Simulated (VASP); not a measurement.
# Be3N2 (P-3m1) in VASP: single point with PBEsol

Aim: the single point of Be3N2 with PBEsol.

Program: VASP 6.6.1. These are calculated values, not measurements. Logs are shortened: lines on timing, memory, paths and dates and some standing lists are left out, and cuts for length are marked.

## (1) The cell of the first run

The structure is trigonal, space group P-3m1 (No. 164). The conventional cell has a = 2.818 Å, b = 2.818 Å, c = 4.667 Å, α = 90.00°, β = 90.00°, γ = 120.00°. Within 2.7 Å of Be (site symmetry -3m) lie 6 N at 2.01 Å and 6 Be at 2.31 Å. Be (site symmetry 3m) has 4 N at 1.69 to 1.85 Å and 3 Be at 2.14 Å within 2.2 Å. N (site symmetry 3m) has 7 Be at 1.69 to 2.01 Å within 2.2 Å.

## (2) Single point, PBEsol

INCAR

```
SYSTEM = Be3N2
ALGO = Normal ; EDIFF = 1E-6
ENCUT = 520 ; GGA = PS
ISIF = 2 ; ISMEAR = 0
LASPH = .TRUE. ; LCHARG = .FALSE.
LREAL = .FALSE. ; LWAVE = .FALSE.
NBANDS = 16 ; NELM = 60
PREC = Accurate ; SIGMA = 0.05
```

KPOINTS

```
k-points
0
G
  9 9 6
  0 0 0
```

POSCAR

```
Be3N2
1.0
    2.8177777140      0.0000000000      0.0000000000
   -1.4088888570      2.4402670826      0.0000000000
    0.0000000000      0.0000000000      4.6670220000
Be N
3 2
Direct
    0.0000000000      0.0000000000      0.0000000000
    0.6666666667      0.3333333333      0.6496330000
    0.3333333333      0.6666666667      0.3503670000
    0.3333333333      0.6666666667      0.7470580000
    0.6666666667      0.3333333333      0.2529420000
```

Potentials or basis: VASP PAW PBE potentials, release 64 (Be, N).

The run is started by

```sh
$ cat potpaw_PBE.64/Be/POTCAR potpaw_PBE.64/N/POTCAR > POTCAR
$ mpirun -np 1 vasp_std > vasp.out
```

OUTCAR:

```text
SYSTEM = Be3N2
   EDIFF = 1E-6
   ENCUT = 520
   GGA = PS
   ISIF = 2
   ISMEAR = 0
   LASPH = .TRUE.
   LREAL = .FALSE.
   NELM = 60
   PREC = Accurate

 ion  position               nearest neighbor table
   1  0.000  0.000  0.000-   4 2.01   5 2.01   5 2.01   4 2.01   5 2.01   4 2.01   2 2.31   3 2.31
                             3 2.31   2 2.31   2 2.31   3 2.31
   2  0.667  0.333  0.650-   4 1.69   4 1.69   4 1.69   5 1.85   3 2.14   3 2.14   3 2.14   1 2.31
                             1 2.31   1 2.31
   3  0.333  0.667  0.350-   5 1.69   5 1.69   5 1.69   4 1.85   2 2.14   2 2.14   2 2.14   1 2.31
                             1 2.31   1 2.31
   4  0.333  0.667  0.747-   2 1.69   2 1.69   2 1.69   3 1.85   1 2.01   1 2.01   1 2.01
   5  0.667  0.333  0.253-   3 1.69   3 1.69   3 1.69   2 1.85   1 2.01   1 2.01   1 2.01

  LATTYP: Found a hexagonal cell.
 ALAT       =     2.8177777140
 C/A-ratio  =     1.6562775611

  Lattice vectors:

 A1 = (   2.8177777140,   0.0000000000,   0.0000000000)
 A2 = (  -1.4088888570,   2.4402670826,   0.0000000000)
 A3 = (   0.0000000000,   0.0000000000,   4.6670220000)

Analysis of symmetry for initial positions (statically):
=====================================================================
 Subroutine PRICEL returns:
 Original cell was already a primitive cell.

 Routine SETGRP: Setting up the symmetry group for a
 hexagonal supercell.

 Subroutine GETGRP returns: Found 12 space group operations
 (whereof 12 operations were pure point group operations)
 out of a pool of 24 trial point group operations.

The static configuration has the point symmetry D_3d.

Analysis of symmetry for dynamics (positions and initial velocities):
=====================================================================
 Subroutine PRICEL returns:
 Original cell was already a primitive cell.

 Routine SETGRP: Setting up the symmetry group for a
 hexagonal supercell.

 Subroutine GETGRP returns: Found 12 space group operations
 (whereof 12 operations were pure point group operations)
 out of a pool of 24 trial point group operations.

The dynamic configuration has the point symmetry D_3d.

 Subroutine INISYM returns: Found 12 space group operations
 (whereof 12 operations are pure point group operations),
 and found     1 'primitive' translations

----------------------------------------------------------------------------------------

                                     Primitive cell

  volume of cell :      32.0911

  direct lattice vectors                    reciprocal lattice vectors
     2.817777714  0.000000000  0.000000000     0.354889598  0.204895605  0.000000000
    -1.408888857  2.440267083  0.000000000     0.000000000  0.409791210  0.000000000
     0.000000000  0.000000000  4.667022000     0.000000000  0.000000000  0.214269399

  length of vectors
     2.817777714  2.817777714  4.667022000     0.409791210  0.409791210  0.214269399

  position of ions in fractional coordinates (direct lattice)
     0.000000000  0.000000000  0.000000000
     0.666666667  0.333333333  0.649633000
     0.333333333  0.666666667  0.350367000
     0.333333333  0.666666667  0.747058000
     0.666666667  0.333333333  0.252942000

  ion indices of the primitive-cell ions
   primitive index   ion index
                 1           1
                 2           2
                 3           3
                 4           4
                 5           5

----------------------------------------------------------------------------------------

 KPOINTS: k-points

Automatic generation of k-mesh.
 Grid dimensions read from file:
 generate k-points for:    9    9    6

 Generating k-lattice:

  Cartesian coordinates                     Fractional coordinates (reciprocal lattice)
     0.039432178  0.022766178  0.000000000     0.111111111  0.000000000  0.000000000
     0.000000000  0.045532357  0.000000000     0.000000000  0.111111111  0.000000000
     0.000000000  0.000000000  0.035711567     0.000000000  0.000000000  0.166666667

  Length of vectors
     0.045532357  0.045532357  0.035711567

  Shift w.r.t. Gamma in fractional coordinates (k-lattice)
     0.000000000  0.000000000  0.000000000

 Subroutine IBZKPT returns following result:
 ===========================================

 Found     62 irreducible k-points:

 Following reciprocal coordinates:
            Coordinates               Weight
  0.000000  0.000000  0.000000      1.000000
  0.111111  0.000000  0.000000      6.000000
  0.222222  0.000000  0.000000      6.000000
  0.333333  0.000000  0.000000      6.000000
  0.444444  0.000000  0.000000      6.000000
  0.111111  0.111111  0.000000      6.000000
[... 16 lines left out ...]
  0.222222  0.111111  0.166667     12.000000
 -0.111111  0.333333  0.166667     12.000000
 [... further k-points ...]
   k-points           NKPTS =     62   k-points in BZ     NKDIM =     62   number of bands    NBANDS=     16
   number of dos      NEDOS =    301   number of ions     NIONS =      5
   total plane-waves  NPLWV =  20736
   dimension x,y,z NGX =    24 NGY =   24 NGZ =   36
   dimension x,y,z NGXF=    48 NGYF=   48 NGZF=   72
   ions per type =               3   2
   NGX,Y,Z   is equivalent  to a cutoff of  14.16, 14.16, 12.82 a.u.
   NGXF,Y,Z  is equivalent  to a cutoff of  28.32, 28.32, 25.65 a.u.
 SYSTEM =  Be3N2
   PREC   = accura    normal or accurate (medium, high low for compatibility)
   ISTART =      0    job   : 0-new  1-cont  2-samecut
   ICHARG =      2    charge: 1-file 2-atom 10-const
   ISPIN  =      1    spin polarized calculation?
   LNONCOLLINEAR =      F non collinear calculations
   LSORBIT =      F    spin-orbit coupling
   LASPH  =      T    aspherical Exc in radial PAW
   ENCUT  =  520.0 eV  38.22 Ry    6.18 a.u.   5.24  5.24  8.68*2*pi/ulx,y,z
   NELM   =     60;   NELMIN=  2; NELMDL= -5     # of ELM steps
   EDIFF  = 0.1E-05   stopping-criterion for ELM
   LREAL  =      F    real-space projection
   EDIFFG = 0.1E-04   stopping-criterion for IOM
   NSW    =      0    number of steps for IOM
   IBRION =     -1    ionic relax: 0-MD 1-quasi-New 2-CG
   NFREE  =      0    steps in history (QN), initial steepest desc. (CG)
   ISIF   =      2    stress and relaxation
   ISYM   =      2    0-nonsym 1-usesym 2-fastsym
   POTIM  = 0.5000    time-step for ionic-motion
   TEBEG  =    0.0;   TEEND  =   0.0 temperature during run
   PSTRESS=    0.0 pullay stress
   NELECT =      16.0000    total number of electrons
   NUPDOWN=      -1.0000    fix difference up-down
   EMIN   =  10.00;   EMAX   =-10.00  energy-range for DOS
   EFERMI =   0.00;   METHOD = LEGACY
   ISMEAR =     0;   SIGMA  =   0.05  broadening in eV -4-tet -1-fermi 0-gaus
   EFERMI_NEDOS =   21; number of points for ismear=-14 and -15
   IALGO  =     38    algorithm
   IMIX   =      4    mixing-type and parameters
     AMIX     =   0.40;   BMIX     =  1.00
     AMIX_MAG =   1.60;   BMIX_MAG =  1.00
  volume/ion in A,a.u.               =       6.42        43.31
  Fermi-wavevector in a.u.,A,eV,Ry     =   1.298136  2.453121 22.927952  1.685157
  Thomas-Fermi vector in A             =   2.429484
   LORBIT       =      0    0 simple, 1 ext, 2 COOP (PROOUT), +10 PAW based schemes
   GGA     = PS    functional components
   LHFCALC =     F    Hartree Fock is set to
   AEXX    =    0.0000 exact exchange contribution
   IVDW    =     0    specifies the selected vdW correction
   LEPSILON=     F    determine dielectric tensor
   LRPA    =     F    only Hartree local field effects (RPA)
 non-spin polarized calculation
 Gauss-broadening in eV      SIGMA  =   0.05
  energy-cutoff  :      520.00
  volume of cell :       32.09
 maximum number of plane-waves:       882
 NGX is ok and might be reduce to    24
   NGX = 11   NGY = 11   NGZ = 17

 number of electron      15.9999999 magnetization

 Free energy of the ion-electron system (eV)
  ---------------------------------------------------
  ext. energy  EPLUGINS =         0.00000000
  ---------------------------------------------------
  free energy    TOTEN  =       -34.00292127 eV

  energy without entropy =      -34.00292127  energy(sigma->0) =      -34.00292127

 E-fermi :   7.2479     XC(G=0): -11.8804

 val. band max:        6.9754437087   @ k =   0.1111   0.0000   0.0000
 cond. band min:      11.1507379607   @ k =   0.0000   0.4444   0.3333
 fundamental gap:      4.1752942520
 Fermi energy:         7.2478791821

 k-point     1 :       0.0000    0.0000    0.0000
  band No.  band energies     occupation
      1     -10.1080      2.00000
      2      -7.4977      2.00000
      3      -1.3057      2.00000
      4       5.5160      2.00000
      5       5.5160      2.00000
      6       6.6358      2.00000
[... 8 lines left out ...]
     15      18.2054      0.00000
     16      20.1957      0.00000

 k-point     2 :       0.1111    0.0000    0.0000
  band No.  band energies     occupation
      1      -9.9269      2.00000
      2      -7.3695      2.00000
      3      -1.1067      2.00000
      4       4.4751      2.00000
      5       5.0554      2.00000
      6       5.9323      2.00000
[... 8 lines left out ...]
     15      18.4335      0.00000
     16      19.1956      0.00000

 k-point     3 :       0.2222    0.0000    0.0000
  band No.  band energies     occupation
      1      -9.4014      2.00000
      2      -7.0367      2.00000
      3      -0.5325      2.00000
      4       2.5445      2.00000
      5       4.1951      2.00000
      6       4.3179      2.00000
[... 8 lines left out ...]
     15      18.9585      0.00000
     16      19.2920      0.00000
[... 362 lines left out ...]
 k-point    23 :       0.2222    0.1111    0.1667
  band No.  band energies     occupation
      1      -8.7989      2.00000
      2      -7.0081      2.00000
      3       0.3267      2.00000
      4       1.9165      2.00000
      5       2.4535      2.00000
      6       4.0540      2.00000
[... 8 lines left out ...]
     15      19.0597      0.00000
     16      20.6978      0.00000

 k-point    24 :      -0.1111    0.3333    0.1667
  band No.  band energies     occupation
      1      -8.8106      2.00000
      2      -6.9814      2.00000
      3       0.2233      2.00000
      4       1.7998      2.00000
      5       2.6668      2.00000
      6       3.9310      2.00000
[... 8 lines left out ...]
     15      18.9493      0.00000
     16      20.8089      0.00000

 [... further k-points ...]

------------------------ aborting loop because EDIFF is reached ----------------------------------------

  FORCE on cell =-STRESS in cart. coord.  units (eV):
  Direction    XX          YY          ZZ          XY          YZ          ZX
  --------------------------------------------------------------------------------------
  -------------------------------------------------------------------------------------
  Total       -0.5358513     -0.5358513     -0.6272607     -0.0000000      0.0000000      0.0000000
  in kB      -26.7529021    -26.7529021    -31.3166070     -0.0000000      0.0000000      0.0000000
  external PRESSURE =     -28.2741371 kB  Pullay stress =       0.0000000 kB

 VOLUME and BASIS-vectors are now :
 -----------------------------------------------------------------------------
  energy-cutoff  :      520.00
  volume of cell :       32.09
      direct lattice vectors                 reciprocal lattice vectors
     2.817777714  0.000000000  0.000000000     0.354889598  0.204895605  0.000000000
    -1.408888857  2.440267083  0.000000000     0.000000000  0.409791210  0.000000000
     0.000000000  0.000000000  4.667022000     0.000000000  0.000000000  0.214269399

 POSITION                                       TOTAL-FORCE (eV/Angst)
 -----------------------------------------------------------------------------------
      0.00000      0.00000      0.00000        -0.000000      0.000000     -0.000000
      1.40889      0.81342      3.03185        -0.000000      0.000000     -0.020593
     -0.00000      1.62684      1.63517        -0.000000     -0.000000      0.020593
     -0.00000      1.62684      3.48654         0.000000      0.000000      0.040999
      1.40889      0.81342      1.18049        -0.000000      0.000000     -0.040999
 -----------------------------------------------------------------------------------
    total drift:                                0.000000     -0.000000     -0.000000

  FREE ENERGIE OF THE ION-ELECTRON SYSTEM (eV)
  ---------------------------------------------------
  free  energy   TOTEN  =       -34.0029212691 eV

  energy  without entropy=      -34.0029212691  energy(sigma->0) =      -34.00292127
```

Run time: 34 s. Hardware: 1 thread of Intel Xeon 8259CL, shared host; peak memory 0.16 GiB.

Results:

| Item | Value |
| --- | --- |
| Free energy | -34.0029 eV |
| Pressure | -2.8 GPa |
| Largest force | 0.041 eV/Å |
| Band gap on the k mesh | 4.18 eV (least direct gap 5.90 eV) |

Forces on the atoms (eV/Å):
```
Be   0.000  0.000  0.000
Be   0.000  0.000 -0.021
Be   0.000  0.000  0.021
N    0.000  0.000  0.041
N    0.000  0.000 -0.041
```

Caveat: the PAW data sets were made with another functional, which shifts forces and pressure a little; an odd mesh through Γ misses points on the zone boundary, where band edges can lie.
